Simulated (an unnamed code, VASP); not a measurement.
# Cross-check of BaS between VASP and the unnamed code

Aim: how closely do two programs agree when they are given the same cell, functional and k mesh? The cell is a member of a volume series, scaled by 0.985 from a relaxed one, so a pressure remains.

Main program and level: unnamed code; plane waves, with VASP 6.6.1 beside it; single point at LDA and single point at r2SCAN.

## 1. Set-up

The structure is cubic, space group Fm-3m (No. 225). Conventional cell: a = 6.271 Å, b = 6.271 Å, c = 6.271 Å, α = 90.00°, β = 90.00°, γ = 90.00°. Ba has 6 S at 3.14 Å nearest. S has 6 Ba at 3.14 Å nearest. Farther neighbours and most contacts between anions are not listed.

Structure file:

```cif
data_structure
_symmetry_space_group_name_H-M 'Fm-3m'
_symmetry_Int_Tables_number 225
_cell_length_a 6.2712
_cell_length_b 6.2712
_cell_length_c 6.2712
_cell_angle_alpha 90.000
_cell_angle_beta 90.000
_cell_angle_gamma 90.000
_cell_volume 246.63
loop_
_atom_site_label
_atom_site_type_symbol
_atom_site_symmetry_multiplicity
_atom_site_Wyckoff_symbol
_atom_site_fract_x
_atom_site_fract_y
_atom_site_fract_z
_atom_site_occupancy
Ba1 Ba 4 a 0.00000 0.00000 0.00000 1
S1 S 4 b 0.50000 0.00000 0.00000 1
```

## 2. VASP: single point, LDA, volume scaled by 0.985

A single point gives forces, pressure and levels at one fixed geometry, so differences don't come from the geometry; what else differs is listed under the comparison.

Lines of VASP's logs that name or quote its potential files are left out.

The input asks for a relaxation, which ended at its first step since no free force or stress exceeded the threshold; so it serves as a single point.

Contents of INCAR:

```
SYSTEM = BaS
PREC = Accurate
ENCUT = 500
EDIFF = 1E-06
NELM = 100
ISMEAR = 0
SIGMA = 0.03
LREAL = .FALSE.
ALGO = Normal
GGA = CA
NBANDS = 14
LORBIT = 11
LWAVE = .FALSE.
LCHARG = .FALSE.
KPAR = 4
IBRION = 2
NSW = 30
ISIF = 4
EDIFFG = -0.01
```

Contents of POSCAR:

```
BaS
1.0
    0.0000000000      3.1355751014      3.1355751014
    3.1355751014      0.0000000000      3.1355751014
    3.1355751014      3.1355751014      0.0000000000
Ba S
1 1
Direct
    0.0000000000      0.0000000000      0.0000000000
    0.5000000000      0.5000000000      0.5000000000
```

Contents of KPOINTS:

```
Automatic mesh
0
Gamma
6 6 6
0 0 0
```

The projector-augmented-wave data sets are Ba_sv and S (LDA family, release 64).

Launch:

```sh
> mpirun -np 4 vasp_std
```

Numbers of over 12 decimals in the logs are rounded to 6 here.

Log:

```text
[banner, memory and clock lines left out]
running    4 mpi-ranks, on    1 nodes
 distrk:  each k-point on    1 cores,    4 groups
 distr:  one band on    1 cores,    1 groups

 POSCAR found type information on POSCAR BaS
 POSCAR found :  2 types and       2 ions
 LDA part: xc-table for (Slater(with rela. corr.)+CA(PZ))
 , standard interpolation
 POSCAR, INCAR and KPOINTS ok, starting setup
 FFT: planning ... GRIDC
 FFT: planning ... GRID_SOFT
 FFT: planning ... GRID
 WAVECAR not read
 entering main loop
       N       E                     dE             d eps       ncg     rms          rms(c)
DAV:   1     0.742216739378E+02    0.74222E+02   -0.68003E+03   448   0.968E+02
DAV:   2    -0.725884989666E+01   -0.81481E+02   -0.73550E+02   612   0.171E+02
DAV:   3    -0.115959411105E+02   -0.43371E+01   -0.42982E+01   636   0.406E+01
DAV:   4    -0.116860506836E+02   -0.90110E-01   -0.90100E-01   600   0.579E+00
DAV:   5    -0.116870455803E+02   -0.99490E-03   -0.99487E-03   616   0.523E-01    0.525E+00
DAV:   6    -0.112008120460E+02    0.48623E+00   -0.77486E-01   520   0.513E+00    0.368E+00
DAV:   7    -0.111772661700E+02    0.23546E-01   -0.15661E-01   578   0.216E+00    0.202E+00
DAV:   8    -0.111728124182E+02    0.44538E-02   -0.19799E-02   496   0.852E-01    0.172E-01
DAV:   9    -0.111719331528E+02    0.87927E-03   -0.29968E-03   526   0.340E-01    0.129E-01
DAV:  10    -0.111720881930E+02   -0.15504E-03   -0.25903E-04   520   0.119E-01    0.311E-02
DAV:  11    -0.111720680918E+02    0.20101E-04   -0.67902E-05   550   0.501E-02    0.145E-02
DAV:  12    -0.111720688499E+02   -0.75813E-06   -0.61120E-06   510   0.148E-02
   1 F= -.11172069E+02 E0= -.11172069E+02  d E =-.111721E+02
 curvature:   0.00 expect dE= 0.000E+00 dE for cont linesearch  0.000E+00
 trial: gam= 0.00000 g(F)=  0.623E-64 g(S)=  0.540E-33 ort = 0.000E+00 (trialstep = 0.100E+01)
 search vector abs. value=  0.100E-09
 reached required accuracy - stopping structural energy minimisation
```

Hardware: 4 MPI ranks of AMD EPYC 7R43 (Zen 3), shared host.

OUTCAR, selected parts (step 2):

```text
ion  position               nearest neighbor table
   1  0.000  0.000  0.000-   2 3.14   2 3.14   2 3.14   2 3.14   2 3.14   2 3.14
   2  0.500  0.500  0.500-   1 3.14   1 3.14   1 3.14   1 3.14   1 3.14   1 3.14

  LATTYP: Found a face centered cubic cell.
 ALAT       =     6.2711502028

 Subroutine GETGRP returns: Found 48 space group operations
 (whereof 48 operations were pure point group operations)

The static configuration has the point symmetry O_h .

 Found     16 irreducible k-points:

   k-points           NKPTS =     16   k-points in BZ     NKDIM =     16   number of bands    NBANDS=     14

   dimension x,y,z NGX =    32 NGY =   32 NGZ =   32
   dimension x,y,z NGXF=    64 NGYF=   64 NGZF=   64

   ENCUT  =  500.0 eV  36.75 Ry    6.06 a.u.   8.08  8.08  8.08*2*pi/ulx,y,z

   NELECT =      16.0000    total number of electrons

 k-points in reciprocal lattice and weights: Automatic mesh
   0.00000000  0.00000000  0.00000000       0.005
   0.16666667  0.00000000  0.00000000       0.037
   0.33333333  0.00000000  0.00000000       0.037
   0.50000000  0.00000000  0.00000000       0.019
   0.16666667  0.16666667  0.00000000       0.028
   0.33333333  0.16666667  0.00000000       0.111
   0.50000000  0.16666667  0.00000000       0.111
  -0.33333333  0.16666667  0.00000000       0.111
  -0.16666667  0.16666667  0.00000000       0.056
[...]
-0.33333333  0.33333333  0.16666667       0.111
  -0.33333333  0.50000000  0.16666667       0.056

 average (electrostatic) potential at core
       1 -35.5654       2 -88.0724

 E-fermi :   1.6989

 k-point     1 :       0.0000    0.0000    0.0000
  band No.  band energies     occupation
    ...
      4      -9.3615      2.00000
      5      -8.8589      2.00000
      6       1.5437      2.00000
      7       1.5437      2.00000
      8       1.5437      2.00000
      9       5.1291      0.00000
     10       5.2416      0.00000
     11       5.2416      0.00000
     12       5.2416      0.00000
     13       6.2877      0.00000
    ...

 k-point     2 :       0.1667    0.0000    0.0000
  band No.  band energies     occupation
    ...
      4      -9.3736      2.00000
      5      -8.2147      2.00000
      6       0.8134      2.00000
      7       1.1470      2.00000
      8       1.1470      2.00000
      9       5.2950      0.00000
     10       5.6828      0.00000
     11       5.6828      0.00000
     12       6.1672      0.00000
     13       7.1496      0.00000
    ...

 k-point     3 :       0.3333    0.0000    0.0000
  band No.  band energies     occupation
    ...
      4      -9.3972      2.00000
      5      -7.5735      2.00000
      6      -0.1937      2.00000
      7       0.5544      2.00000
      8       0.5544      2.00000
      9       5.8944      0.00000
     10       6.8624      0.00000
     11       6.8624      0.00000
     12       7.6794      0.00000
     13       9.0628      0.00000
    ...

  Total        0.3023482      0.3023482      0.3023482      0.0000000      0.0000000      0.0000000
  in kB        7.8566307      7.8566307      7.8566307      0.0000000      0.0000000      0.0000000
  external PRESSURE =       7.8566307 kB  Pullay stress =       0.0000000 kB

  energy-cutoff  :      500.00
  volume of cell :       61.66
      direct lattice vectors                 reciprocal lattice vectors
     0.000000000  3.135575101  3.135575101    -0.159460381  0.159460381  0.159460381
     3.135575101  0.000000000  3.135575101     0.159460381 -0.159460381  0.159460381
     3.135575101  3.135575101  0.000000000     0.159460381  0.159460381 -0.159460381

 POSITION                                       TOTAL-FORCE (eV/Angst)
 -----------------------------------------------------------------------------------
      0.00000      0.00000      0.00000        -0.000000      0.000000     -0.000000
      3.13558      3.13558      3.13558         0.000000     -0.000000      0.000000
 -----------------------------------------------------------------------------------
    total drift:                                0.000000     -0.000000     -0.000000

  FREE ENERGIE OF THE ION-ELECTRON SYSTEM (eV)
  ---------------------------------------------------
  free  energy   TOTEN  =       -11.1720688499 eV

  energy  without entropy=      -11.1720688499  energy(sigma->0) =      -11.17206885

 reached required accuracy - stopping structural energy minimisation

 total charge
# of ion       s       p       d       tot
------------------------------------------
    1        2.013   5.609   0.316   7.939
    2        1.323   2.426   0.000   3.749
--------------------------------------------------
tot          3.337   8.034   0.316  11.687

[... 3 further parts left out ...]
```

CONTCAR:

```
BaS
   1.00000000000000
     0.0000000000000000    3.1355751014000002    3.1355751014000002
     3.1355751014000002    0.0000000000000000    3.1355751014000002
     3.1355751014000002    3.1355751014000002    0.0000000000000000
  Ba              S
     1     1
Direct
     0.0000000000000000    0.0000000000000000    0.0000000000000000
     0.5000000000000000    0.5000000000000000    0.5000000000000000
```

Harder data sets than Ba_sv exist (the GW ones), and pressures, volumes and forces can shift noticeably with them.

## 3. The unnamed code: single point, LDA, volume scaled by 0.985

The unnamed code runs on its default PAW (the set named soft_2) files.

The same cell, functional (in two slightly different forms), mesh and smearing now go to the unnamed code, which takes its cutoff from its data sets.

Contents of input.yaml:

```yaml
crystal:
  lattice:
    - [0.0, 3.1355751, 3.1355751]
    - [3.1355751, 0.0, 3.1355751]
    - [3.1355751, 3.1355751, 0.0]
  atoms:
    - { symbol: Ba, position: [0.0, 0.0, 0.0] }
    - { symbol: S, position: [0.5, 0.5, 0.5] }
hamiltonian:
  xc: lda
  pseudopotentials: { kind: paw }
kpoints:
  mp_grid: { grid: [6, 6, 6] }
scf:
  occupations: { method: gaussian, width: 0.03 }
  n_extra_bands: 4
output:
  forces: true
  stress: true
  eigenvalues: true
  write_density: true
  write_potential: true
  elf: true
  volumetric_format: npy
```

Launch:

```sh
> dft run input.yaml --threads 2 --pin off --max-ram 4608MiB --backend cpu --events-out ev --progress --plain --runs-dir out
```

Log:

```text
scf.n_extra_bands = 4 over 8 filled bands (N_el = 16.0): the run solves 12 bands
Engine: dft, aarch64-unknown-linux-gnu
Pseudopotentials: kind: paw
Pseudopotential: Ba, paw, valence charge 10, recommended cutoff 420 eV (normal), Ba.paw
Pseudopotential: S, paw, valence charge 6, recommended cutoff 420 eV (normal), S.paw
Functional definition: SPW92
  exchange = slater_x
  correlation = pw_c
Crystal: 2 atoms, lattice volume = 61.657 Å³
Basis set: ecut = 420 eV, 1243 PW (Γ)
Bands: 12, of which v1, the nominal top of the filled ones, is band 8 counted from 1 (7 counted from 0)
Symmetry: 48 space group operations
Space group: Fm-3m (ITA 225), of the structure as read, at distance tolerance 4.0e-5 Å
k-points: 16 of 216
Non-local potential: Ba, projectors of the file, l = 0: 3, l = 1: 2, l = 2: 2, l = 3: 2
Non-local potential: S, projectors of the file, l = 0: 2, l = 1: 2, l = 2: 2
PAW form: soft (Blöchl's): semilocal exchange-correlation on the pseudo side does not see the compensation charge
PAW frozen core: Ba, regenerated for the run's functional, and the local potential with it (the file was generated under x = pbe(κ = 0.804, μ = 0.219515), c = pbe(β = 0.066725))
PAW frozen core: S, regenerated for the run's functional, and the local potential with it (the file was generated under x = pbe(κ = 0.804, μ = 0.219515), c = pbe(β = 0.066725))
PAW one-centre angular grid: Ba, 194 points (default); XC on 64 Gauss nodes
PAW one-centre angular grid: S, 110 points (default); XC on 64 Gauss nodes
Initial density: superposition of atomic densities (neutral atoms: chi_scale 0, normalization atom), corrected by the library's trained network
Initial wavefunctions: pseudopotential atomic-orbital guess
Functional: x = slater, c = lda
SCF iter   1: F=—  HF=-6653.468202 eV  |F-HF|=—  |Δ(HF+E_count)|=         —  Δρ=5.46e-3  dr2=3.03e-2  ethr=1.77e-3  ⟨swp⟩=9.2  Hψ=1560  notcnv=0
preconditioner: auto → none  [insulator: Δε(μ)=1.779 eV  Ē_g=11.864 eV  σ=0.030 eV  W_gap=1.00  n_scr=14 (ndim 8)  ℏωp=17.7 eV  f_vac=0.000  D(μ)=0.00/eV (n_scr^D=0)  ε∞_Penn≈3.2]
SCF iter   2: F=—  HF=-6653.459853 eV  |F-HF|=—  |Δ(HF+E_count)|=   8.35e-3  Δρ=2.64e-3  dr2=3.63e-3  ethr=1.89e-4  ⟨swp⟩=3.1  Hψ=490  notcnv=0
SCF iter   3: F=—  HF=-6653.458790 eV  |F-HF|=—  |Δ(HF+E_count)|=   1.06e-3  Δρ=1.17e-3  dr2=5.70e-4  ethr=2.27e-5  ⟨swp⟩=2.0  Hψ=292  notcnv=0
SCF iter   4: F=—  HF=-6653.458659 eV  |F-HF|=—  |Δ(HF+E_count)|=   1.31e-4  Δρ=2.70e-4  dr2=2.29e-5  ethr=3.56e-6  ⟨swp⟩=1.0  Hψ=192  notcnv=0
SCF iter   5: F=—  HF=-6653.458652 eV  |F-HF|=—  |Δ(HF+E_count)|=   6.44e-6  Δρ=3.95e-5  dr2=4.78e-7  ethr=1.43e-7  ⟨swp⟩=1.8  Hψ=253  notcnv=0
SCF iter   6: F=-6653.458652 eV  HF=-6653.458652 eV  |F-HF|=2.66e-8  |Δ(HF+E_count)|=   8.03e-8  Δρ=6.10e-6  dr2=4.01e-8  ethr=6.25e-10  ⟨swp⟩=9.6  Hψ=1531  notcnv=0
SCF 1 converged in 6 iterations: F = -6653.458652 eV  dr2 = 4.01e-8
  greatest PAW one-centre occupation: 0.956 electrons in one spin orbital (limit 2), on the Ba atom at site 0 (counted from 0), in its partial waves of l = 0
SCF converged after 6 iterations
Free energy (F): -6653.458652 eV
Harris-Foulkes:  -6653.458652 eV  (|F-HF|=2.66e-8)
Internal energy: -6653.458652 eV  (E = F + TS)
E sigma→0 (E₀):  -6653.458652 eV
Fermi energy:    7.029511 eV
--- Per-component energies (eV) ---
  E_band       = -45.492745
  E_kinetic    = 277.898336
  E_local      = -384.818491  (includes V_loc(G=0)·N_el)
  E_nonlocal   = 89.446296
  E_hartree    = 120.924792
  E_xc         = -264.778183
  E_vxc        = -225.688354  (∫ρ·V_xc dr)
  E_paw        = -5626.554937  (= ΣΔE_a)
  E_vpaw       = -44.182503  (= ΣTr[D̂ρ^β])
  E_aug_tail   = -0.000001  (compensation charges beyond the density's cutoff)
  E_ewald      = -866.012178
  E_core_change = 0.435713  (= ΣΔE_core)
  E_smearing   = -0.000000  (= −TS)
  E_closure    = 0.000000  (closes the sum)
  Σ components = -6653.458652   (vs F -6653.458652, Δ=0.00e0)
--- Forces (eV/Å), atoms counted from 1 ---
  atom   1  Ba    -0.00000000     0.00000000    -0.00000000
  atom   2  S      0.00000000     0.00000000     0.00000000
  max |Σ_I F_I| component: 8.15e-30 eV/Å
--- Stress (GPa, compression-positive) ---
        0.008105      -0.000000      -0.000000
       -0.000000       0.008105      -0.000000
        0.000000       0.000000       0.008105
  P = ⅓ Tr σ = 0.0081 GPa (0.081 kbar)
--- Band table (eV; the first three rows and the last of 16) ---
  k-point 0: bands = [... 4 lower, -4.2673, 6.0726, 6.0726, 6.0726, 9.7410, 9.8900, 9.8900, 9.8900]
  k-point 1: bands = [... 4 lower, -3.6079, 5.3792, 5.7121, 5.7121, 9.8861, 10.3050, 10.3050, 10.7681]
  k-point 2: bands = [... 4 lower, -2.9708, 4.4116, 5.1606, 5.1606, 10.4164, 11.4318, 11.4318, 12.2902]
  k-point 15: bands = [... 4 lower, -3.5902, 5.1467, 5.6597, 5.7575, 9.1277, 11.5378, 12.4865, 13.2648]
```

Elapsed: 1.5 s, on 2 threads of Arm Neoverse N1, shared host; peak memory 0.29 GiB; 2.4 s of CPU time.

The run ends at a pressure of 0.01 GPa.

## 4. Differences

Known differences besides the potentials themselves: the two LDA forms differ slightly; the cutoff is 420 eV in the unnamed code and 500 eV in VASP; VASP's log shows a relativistic correction to its local exchange, the unnamed code's none. Total energies have different zeros and are not compared.

The two programs side by side:

```
              quantity  unnamed  VASP  difference
        pressure (GPa)    0.01   0.79       -0.78
gap on the k mesh (eV)   1.914  1.796      +0.118
```

A gap on the mesh is an upper bound, since the band edges may lie between its points.

## 5. Other set-ups

Further runs change the set-up of one program: the unnamed code's method, potentials or start, or VASP's data sets, cutoff or form of LDA. The table gives the unnamed code less VASP for each quantity, since a change that brings one quantity closer may part another.

```
                                       run  pressure (GPa)  gap on the k mesh (eV)
                                  as above           -0.78                    0.12
                      cores kept as stored           -0.72                    0.11
        unnamed's all-electron LAPW method           -0.78                    0.12
  unnamed's larger PAW set (cutoff 580 eV)           -0.79                    0.12
norm-conserving potentials (cutoff 770 eV)           -0.85                    0.12
```

Wall times of the further runs, in the table's order: the unnamed code 1.1 s, the unnamed code 3.8 s, the unnamed code 1.9 s and the unnamed code 2 s, on 2 threads of Arm Neoverse N1, shared host.

## 6. The unnamed code: single point, LDA, volume scaled by 1.015

A single point gives forces, pressure and levels at one fixed geometry, so differences don't come from the geometry; what else differs is listed under the comparison. The cell compared in this pair holds 63.53 Å³, against 61.66 Å³ for the pair before.

The cell is a member of a volume series, scaled by 1.015 from a relaxed one, so a pressure remains.

input.yaml, the sections that differ from step 3:

```yaml
crystal:
  lattice:
    - [0.0, 3.16709053, 3.16709053]
    - [3.16709053, 0.0, 3.16709053]
    - [3.16709053, 3.16709053, 0.0]
  atoms:
    - { symbol: Ba, position: [0.0, 0.0, 0.0] }
    - { symbol: S, position: [0.5, 0.5, 0.5] }
output:
  forces: true
  stress: true
  eigenvalues: true
# hamiltonian, kpoints, scf: as in step 3
```

Log:

```text
[...]
Crystal: 2 atoms, lattice volume = 63.535 Å³
Basis set: ecut = 420 eV, 1243 PW (Γ)
Bands: 12, of which v1, the nominal top of the filled ones, is band 8 counted from 1 (7 counted from 0)
Symmetry: 48 space group operations
[...]
k-points: 16 of 216
[...]
P = ⅓ Tr σ = -1.4190 GPa (-14.190 kbar)
--- Band table (eV; the first three rows and the last of 16) ---
  k-point 0: bands = [... 4 lower, -4.5228, 5.7757, 5.7757, 5.7757, 9.2864, 9.5891, 9.5891, 9.5891]
  k-point 1: bands = [... 4 lower, -3.9541, 5.0997, 5.4350, 5.4350, 9.5743, 9.9911, 9.9911, 10.3028]
  k-point 2: bands = [... 4 lower, -3.3592, 4.1625, 4.9098, 4.9098, 10.0846, 11.0797, 11.0797, 11.8110]
  k-point 15: bands = [... 4 lower, -3.9238, 4.8795, 5.3247, 5.4410, 8.8435, 11.1777, 12.0439, 12.8143]
[key lines of the parts left out:]
SCF converged after 6 iterations
Free energy (F): -6653.450147 eV
Fermi energy:    6.758843 eV
```

It took 1.2 s on 2 threads; peak memory 0.29 GiB; 1.9 s of CPU time.

The run ends at a pressure of -1.42 GPa.

## 7. VASP: single point, LDA, volume scaled by 1.015

The same cell, functional (in two slightly different forms), mesh and smearing now go to VASP, with its own data sets and cutoff.

The input asks for a relaxation, which ended at its first step since no free force or stress exceeded the threshold; so it serves as a single point.

INCAR is that of step 2.

Contents of POSCAR:

```
BaS
1.0
    0.0000000000      3.1670905307      3.1670905307
    3.1670905307      0.0000000000      3.1670905307
    3.1670905307      3.1670905307      0.0000000000
Ba S
1 1
Direct
    0.0000000000      0.0000000000      0.0000000000
    0.5000000000      0.5000000000      0.5000000000
```

KPOINTS is that of step 2.

Launch:

```sh
> mpirun -np 4 vasp_std
```

Log:

```text
[... set-up lines as in an earlier step ...]
 entering main loop
       N       E                     dE             d eps       ncg     rms          rms(c)
DAV:   1     0.809316559536E+02    0.80932E+02   -0.68628E+03   448   0.973E+02
DAV:   2    -0.687092400091E+01   -0.87803E+02   -0.78237E+02   620   0.171E+02
DAV:   3    -0.115833375198E+02   -0.47124E+01   -0.46777E+01   582   0.420E+01
DAV:   4    -0.116909228954E+02   -0.10759E+00   -0.10755E+00   604   0.636E+00
[...]
DAV:  10    -0.111724682470E+02   -0.16384E-03   -0.25238E-04   520   0.115E-01    0.292E-02
DAV:  11    -0.111724547397E+02    0.13507E-04   -0.57794E-05   564   0.444E-02    0.157E-02
DAV:  12    -0.111724554592E+02   -0.71956E-06   -0.49879E-06   516   0.131E-02
   1 F= -.11172455E+02 E0= -.11172455E+02  d E =-.111725E+02
[...]
reached required accuracy - stopping structural energy minimisation
```

Parts of OUTCAR (step 7):

```text
  Total       -0.2877954     -0.2877954     -0.2877954      0.0000000      0.0000000      0.0000000
  in kB       -7.2574329     -7.2574329     -7.2574329      0.0000000      0.0000000      0.0000000
  external PRESSURE =      -7.2574329 kB  Pullay stress =       0.0000000 kB

 POSITION                                       TOTAL-FORCE (eV/Angst)
 -----------------------------------------------------------------------------------
      0.00000      0.00000      0.00000        -0.000000      0.000000     -0.000000
      3.16709      3.16709      3.16709         0.000000     -0.000000      0.000000
 -----------------------------------------------------------------------------------
    total drift:                                0.000000      0.000000      0.000000

  FREE ENERGIE OF THE ION-ELECTRON SYSTEM (eV)
  ---------------------------------------------------
  free  energy   TOTEN  =       -11.1724554592 eV

  energy  without entropy=      -11.1724554592  energy(sigma->0) =      -11.17245546

[... 2 parts as in an earlier step ...]

[... 2 further parts left out ...]
[key lines of the parts left out:]
E-fermi :   1.5272
```

## 8. Side by side

Both answers:

| quantity | unnamed code | VASP | difference |
| --- | --- | --- | --- |
| pressure (GPa) | -1.42 | -0.73 | -0.69 |
| gap on the k mesh (eV) | 1.966 | 1.856 | +0.110 |

A gap on the mesh is an upper bound, since the band edges may lie between its points.

(Continued in part 2 of 2.)

[Lines on the potential files, build, host, timing and source positions are cut from VASP's logs without a mark.]

[Logs are printed without paths, hosts, clocks, repeated set-up lines and the standing remarks that a program may print on its own settings, such as how far it seeks lower states.]

[Hosts, paths, dates, database ids (printed as entryN), source tags and the programs' standing remarks are cut or masked in the printed files.]
